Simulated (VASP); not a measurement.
# Al2Pd (Fm-3m) in VASP: a series of runs

Runs on Al2Pd. Level: r2SCAN. Tasks: single point.

Everything below comes from runs of VASP 6.6.1. Logs are shortened: lines on timing, memory, paths and dates and some standing lists are left out, and cuts for length are marked.

## (1) The crystal as given

Symmetry: Fm-3m, No. 225, cubic system. Conventional cell: a = 5.819 Å, b = 5.819 Å, c = 5.819 Å, α = 90.00°, β = 90.00°, γ = 90.00°. Al (site symmetry -43m) has 4 Pd at 2.52 Å as nearest neighbours. Around Pd (site symmetry m-3m) lie 8 Al at 2.52 Å.

The cell comes from a database or a generator and needn't be the stable form of this composition.

## (2) Single point, r2SCAN

The input, POSCAR:

```
Al2Pd
1.0
    0.0000000000      2.9096725187      2.9096725187
    2.9096725187      0.0000000000      2.9096725187
    2.9096725187      2.9096725187      0.0000000000
Al Pd
2 1
Direct
    0.2500000000      0.2500000000      0.2500000000
    0.7500000000      0.7500000000      0.7500000000
    0.0000000000      0.0000000000      0.0000000000
```

The input, INCAR.step1:

```
PREC     = Accurate       # precision mode
ENCUT    = 520            # plane-wave cutoff, eV
ISMEAR   = -1             # smearing method
SIGMA    = 0.01           # smearing width, eV
LREAL    = F              # projectors in reciprocal space
LASPH    = T              # aspherical terms in the spheres
NELM     = 60             # most SCF steps
NBANDS   = 15             # bands
GGA      = PE             # functional
ALGO     = Normal         # electronic algorithm
EDIFF    = 1E-4           # SCF threshold, eV
LWAVE    = T              # write WAVECAR
LCHARG   = F              # write CHGCAR
```

The input, INCAR.step2:

```
PREC     = Accurate       # precision mode
ENCUT    = 520            # plane-wave cutoff, eV
EDIFF    = 1E-6           # SCF threshold, eV
ISMEAR   = -1             # smearing method
SIGMA    = 0.01           # smearing width, eV
LREAL    = F              # projectors in reciprocal space
LASPH    = T              # aspherical terms in the spheres
NELM     = 60             # most SCF steps
ALGO     = Normal         # electronic algorithm
ISIF     = 2              # what is computed and relaxed
LWAVE    = F              # write WAVECAR
LCHARG   = F              # write CHGCAR
METAGGA  = R2SCAN         # meta-GGA
LMIXTAU  = T            
NBANDS   = 15             # bands
ISTART   = 1
```

The input, KPOINTS:

```
regular mesh
0
Gamma
  7 7 7
```

Potentials or basis: VASP PAW PBE potentials, release 64 (Al, Pd).

On the command line:

```console
> cat potpaw_PBE.64/Al/POTCAR potpaw_PBE.64/Pd/POTCAR > POTCAR
> cp INCAR.step1 INCAR
> mpirun -np 1 vasp_std > vasp.out
> cp INCAR.step2 INCAR
> mpirun -np 1 vasp_std > vasp.out
```

OUTCAR:

```text
PREC = Accurate
   ENCUT = 520
   EDIFF = 1E-6
   ISMEAR = -1
   LREAL = F
   LASPH = T
   NELM = 60
   ISIF = 2
   METAGGA = R2SCAN
   ISTART = 1

 ion  position               nearest neighbor table
   1  0.250  0.250  0.250-   3 2.52   3 2.52   3 2.52   3 2.52   2 2.91   2 2.91   2 2.91   2 2.91
                             2 2.91   2 2.91
   2  0.750  0.750  0.750-   3 2.52   3 2.52   3 2.52   3 2.52   1 2.91   1 2.91   1 2.91   1 2.91
                             1 2.91   1 2.91
   3  0.000  0.000  0.000-   2 2.52   2 2.52   2 2.52   1 2.52   2 2.52   1 2.52   1 2.52   1 2.52

  LATTYP: Found a face centered cubic cell.
 ALAT       =     5.8193450374

  Lattice vectors:

 A1 = (   0.0000000000,   2.9096725187,   2.9096725187)
 A2 = (   2.9096725187,   0.0000000000,   2.9096725187)
 A3 = (   2.9096725187,   2.9096725187,   0.0000000000)

Analysis of symmetry for initial positions (statically):
=====================================================================
 Subroutine PRICEL returns:
 Original cell was already a primitive cell.

 Routine SETGRP: Setting up the symmetry group for a
 face centered cubic supercell.

 Subroutine GETGRP returns: Found 48 space group operations
 (whereof 48 operations were pure point group operations)
 out of a pool of 48 trial point group operations.

The static configuration has the point symmetry O_h .

Analysis of symmetry for dynamics (positions and initial velocities):
=====================================================================
 Subroutine PRICEL returns:
 Original cell was already a primitive cell.

 Routine SETGRP: Setting up the symmetry group for a
 face centered cubic supercell.

 Subroutine GETGRP returns: Found 48 space group operations
 (whereof 48 operations were pure point group operations)
 out of a pool of 48 trial point group operations.

The dynamic configuration has the point symmetry O_h .

 Subroutine INISYM returns: Found 48 space group operations
 (whereof 48 operations are pure point group operations),
 and found     1 'primitive' translations

----------------------------------------------------------------------------------------

                                     Primitive cell

  volume of cell :      49.2677

  direct lattice vectors                    reciprocal lattice vectors
     0.000000000  2.909672519  2.909672519    -0.171840644  0.171840644  0.171840644
     2.909672519  0.000000000  2.909672519     0.171840644 -0.171840644  0.171840644
     2.909672519  2.909672519  0.000000000     0.171840644  0.171840644 -0.171840644

  length of vectors
     4.114898338  4.114898338  4.114898338     0.297636727  0.297636727  0.297636727

  position of ions in fractional coordinates (direct lattice)
     0.250000000  0.250000000  0.250000000
     0.750000000  0.750000000  0.750000000
     0.000000000  0.000000000  0.000000000

  ion indices of the primitive-cell ions
   primitive index   ion index
                 1           1
                 2           2
                 3           3

----------------------------------------------------------------------------------------

 KPOINTS: regular mesh

Automatic generation of k-mesh.
 Grid dimensions read from file:
 generate k-points for:    7    7    7

 Generating k-lattice:

  Cartesian coordinates                     Fractional coordinates (reciprocal lattice)
    -0.024548663  0.024548663  0.024548663     0.142857143  0.000000000  0.000000000
     0.024548663 -0.024548663  0.024548663     0.000000000  0.142857143  0.000000000
     0.024548663  0.024548663 -0.024548663     0.000000000  0.000000000  0.142857143

  Length of vectors
     0.042519532  0.042519532  0.042519532

  Shift w.r.t. Gamma in fractional coordinates (k-lattice)
     0.000000000  0.000000000  0.000000000

 Subroutine IBZKPT returns following result:
 ===========================================

 Found     20 irreducible k-points:

 Following reciprocal coordinates:
            Coordinates               Weight
  0.000000  0.000000  0.000000      1.000000
  0.142857  0.000000  0.000000      8.000000
  0.285714  0.000000  0.000000      8.000000
  0.428571  0.000000  0.000000      8.000000
  0.142857  0.142857  0.000000      6.000000
  0.285714  0.142857  0.000000     24.000000
[... 12 lines left out ...]
 -0.428571  0.428571  0.142857     24.000000
 -0.285714  0.428571  0.142857     24.000000
   k-points           NKPTS =     20   k-points in BZ     NKDIM =     20   number of bands    NBANDS=     15
   number of dos      NEDOS =    301   number of ions     NIONS =      3
   total plane-waves  NPLWV =  32768
   dimension x,y,z NGX =    32 NGY =   32 NGZ =   32
   dimension x,y,z NGXF=    64 NGYF=   64 NGZF=   64
   ions per type =               2   1
   NGX,Y,Z   is equivalent  to a cutoff of  12.93, 12.93, 12.93 a.u.
   NGXF,Y,Z  is equivalent  to a cutoff of  25.86, 25.86, 25.86 a.u.
 SYSTEM =  unknown system
   PREC   = accura    normal or accurate (medium, high low for compatibility)
   ISTART =      1    job   : 0-new  1-cont  2-samecut
   ICHARG =      0    charge: 1-file 2-atom 10-const
   ISPIN  =      1    spin polarized calculation?
   LNONCOLLINEAR =      F non collinear calculations
   LSORBIT =      F    spin-orbit coupling
   LASPH  =      T    aspherical Exc in radial PAW
   ENCUT  =  520.0 eV  38.22 Ry    6.18 a.u.   7.65  7.65  7.65*2*pi/ulx,y,z
   NELM   =     60;   NELMIN=  2; NELMDL=  0     # of ELM steps
   EDIFF  = 0.1E-05   stopping-criterion for ELM
   LREAL  =      F    real-space projection
   EDIFFG = 0.1E-04   stopping-criterion for IOM
   NSW    =      0    number of steps for IOM
   IBRION =     -1    ionic relax: 0-MD 1-quasi-New 2-CG
   NFREE  =      0    steps in history (QN), initial steepest desc. (CG)
   ISIF   =      2    stress and relaxation
   ISYM   =      2    0-nonsym 1-usesym 2-fastsym
   POTIM  = 0.5000    time-step for ionic-motion
   TEBEG  =    0.0;   TEEND  =   0.0 temperature during run
   PSTRESS=    0.0 pullay stress
   NELECT =      16.0000    total number of electrons
   NUPDOWN=      -1.0000    fix difference up-down
   EMIN   =  10.00;   EMAX   =-10.00  energy-range for DOS
   EFERMI =   0.00;   METHOD = LEGACY
   ISMEAR =    -1;   SIGMA  =   0.01  broadening in eV -4-tet -1-fermi 0-gaus
   EFERMI_NEDOS =   21; number of points for ismear=-14 and -15
   IALGO  =     38    algorithm
   IMIX   =      4    mixing-type and parameters
     AMIX     =   0.40;   BMIX     =  1.00
     AMIX_MAG =   1.60;   BMIX_MAG =  1.00
  volume/ion in A,a.u.               =      16.42       110.82
  Fermi-wavevector in a.u.,A,eV,Ry     =   1.125280  2.126471 17.228455  1.266256
  Thomas-Fermi vector in A             =   2.261957
   LORBIT       =      0    0 simple, 1 ext, 2 COOP (PROOUT), +10 PAW based schemes
   METAGGA = R2SCAN    functional components
   LHFCALC =     F    Hartree Fock is set to
   AEXX    =    0.0000 exact exchange contribution
   IVDW    =     0    specifies the selected vdW correction
   LEPSILON=     F    determine dielectric tensor
   LRPA    =     F    only Hartree local field effects (RPA)
 non-spin polarized calculation
  energy-cutoff  :      520.00
  volume of cell :       49.27
 maximum number of plane-waves:      1363
   NGX = 15   NGY = 15   NGZ = 15

 number of electron      16.0000001 magnetization

 Free energy of the ion-electron system (eV)
  ---------------------------------------------------
  ext. energy  EPLUGINS =         0.00000000
  ---------------------------------------------------
  free energy    TOTEN  =       -38.27975374 eV

  energy without entropy =      -38.27698191  energy(sigma->0) =      -38.27836782

 E-fermi :   7.9967     XC(G=0): -11.5664

 val. band max:        7.9809847368   @ k =  -0.2857   0.1429   0.0000
 cond. band min:       8.0039716472   @ k =  -0.4286   0.2857   0.1429
 fundamental gap:      0.0229869104
 Fermi energy:         7.9966931052

 k-point     1 :       0.0000    0.0000    0.0000
  band No.  band energies     occupation
      1      -2.2682      2.00000
      2       2.7660      2.00000
      3       2.7660      2.00000
      4       2.7660      2.00000
      5       3.9734      2.00000
      6       3.9734      2.00000
      7      12.3117      0.00000
      8      12.3217      0.00000
      9      12.3217      0.00000
     10      12.3217      0.00000
     11      13.0817      0.00000
     12      13.0817      0.00000
     13      13.0817      0.00000
     14      15.3216      0.00000
     15      15.3216      0.00000

 k-point     2 :       0.1429    0.0000    0.0000
  band No.  band energies     occupation
      1      -1.9736      2.00000
      2       2.6317      2.00000
      3       2.8498      2.00000
      4       2.8498      2.00000
      5       3.9522      2.00000
      6       3.9522      2.00000
      7       9.4845      0.00000
      8      11.3692      0.00000
      9      11.3692      0.00000
     10      12.5405      0.00000
     11      14.0909      0.00000
     12      14.0909      0.00000
     13      14.5339      0.00000
     14      14.5339      0.00000
     15      14.8097      0.00000
[... 293 lines left out ...]
      3       2.6724      2.00000
      4       3.8000      2.00000
      5       3.9327      2.00000
      6       4.1739      2.00000
      7       5.0395      2.00000
      8       5.9948      2.00000
      9       6.9730      2.00000
     10      11.8820      0.00000
     11      12.8415      0.00000
     12      15.0831      0.00000
     13      17.8990      0.00000
     14      18.9232      0.00000
     15      19.9824      0.00000

 k-point    20 :      -0.2857    0.4286    0.1429
  band No.  band energies     occupation
      1       1.6335      2.00000
      2       1.9224      2.00000
      3       2.6340      2.00000
      4       3.4785      2.00000
      5       3.8081      2.00000
      6       4.3742      2.00000
      7       4.9179      2.00000
      8       5.4629      2.00000
      9       7.1236      2.00000
     10      12.3789      0.00000
     11      14.1025      0.00000
     12      14.7912      0.00000
     13      16.0402      0.00000
     14      18.5110      0.00000
     15      20.5779      0.00000

------------------------ aborting loop because EDIFF is reached ----------------------------------------

  FORCE on cell =-STRESS in cart. coord.  units (eV):
  Direction    XX          YY          ZZ          XY          YZ          ZX
  --------------------------------------------------------------------------------------
  -------------------------------------------------------------------------------------
  Total        1.7389997      1.7389997      1.7389997      0.0000000     -0.0000000     -0.0000000
  in kB       56.5519714     56.5519714     56.5519714      0.0000000     -0.0000000     -0.0000000
  external PRESSURE =      56.5519714 kB  Pullay stress =       0.0000000 kB

 VOLUME and BASIS-vectors are now :
 -----------------------------------------------------------------------------
  energy-cutoff  :      520.00
  volume of cell :       49.27
      direct lattice vectors                 reciprocal lattice vectors
     0.000000000  2.909672519  2.909672519    -0.171840644  0.171840644  0.171840644
     2.909672519  0.000000000  2.909672519     0.171840644 -0.171840644  0.171840644
     2.909672519  2.909672519  0.000000000     0.171840644  0.171840644 -0.171840644

 POSITION                                       TOTAL-FORCE (eV/Angst)
 -----------------------------------------------------------------------------------
      1.45484      1.45484      1.45484         0.000000      0.000000      0.000000
      4.36451      4.36451      4.36451        -0.000000     -0.000000     -0.000000
      0.00000      0.00000      0.00000        -0.000000      0.000000     -0.000000
 -----------------------------------------------------------------------------------
    total drift:                                0.000000     -0.000000      0.000000

  FREE ENERGIE OF THE ION-ELECTRON SYSTEM (eV)
  ---------------------------------------------------
  free  energy   TOTEN  =       -38.2797537410 eV

  energy  without entropy=      -38.2769819086  energy(sigma->0) =      -38.27836782
```

Run time: 39 s. Hardware: 1 thread of Intel Xeon Platinum 8488C (Sapphire Rapids), shared host; peak memory 0.19 GiB.

Results:

- Free energy: -38.2798 eV
- Pressure: 5.7 GPa
- Band gap on the k mesh: none (metal or under the smearing width)

Levels at points of the mesh, in eV from the Fermi level:
```
           k point  band 5  band 6  band 7  band 8  band 9  band 10  band 11  band 12
(0.00, 0.00, 0.00)   -4.02   -4.02    4.32    4.33    4.33     4.33     5.09     5.09
```

Caveat: the PAW data sets were made with another functional, which shifts forces and pressure a little.

[end of part 1 of 2]
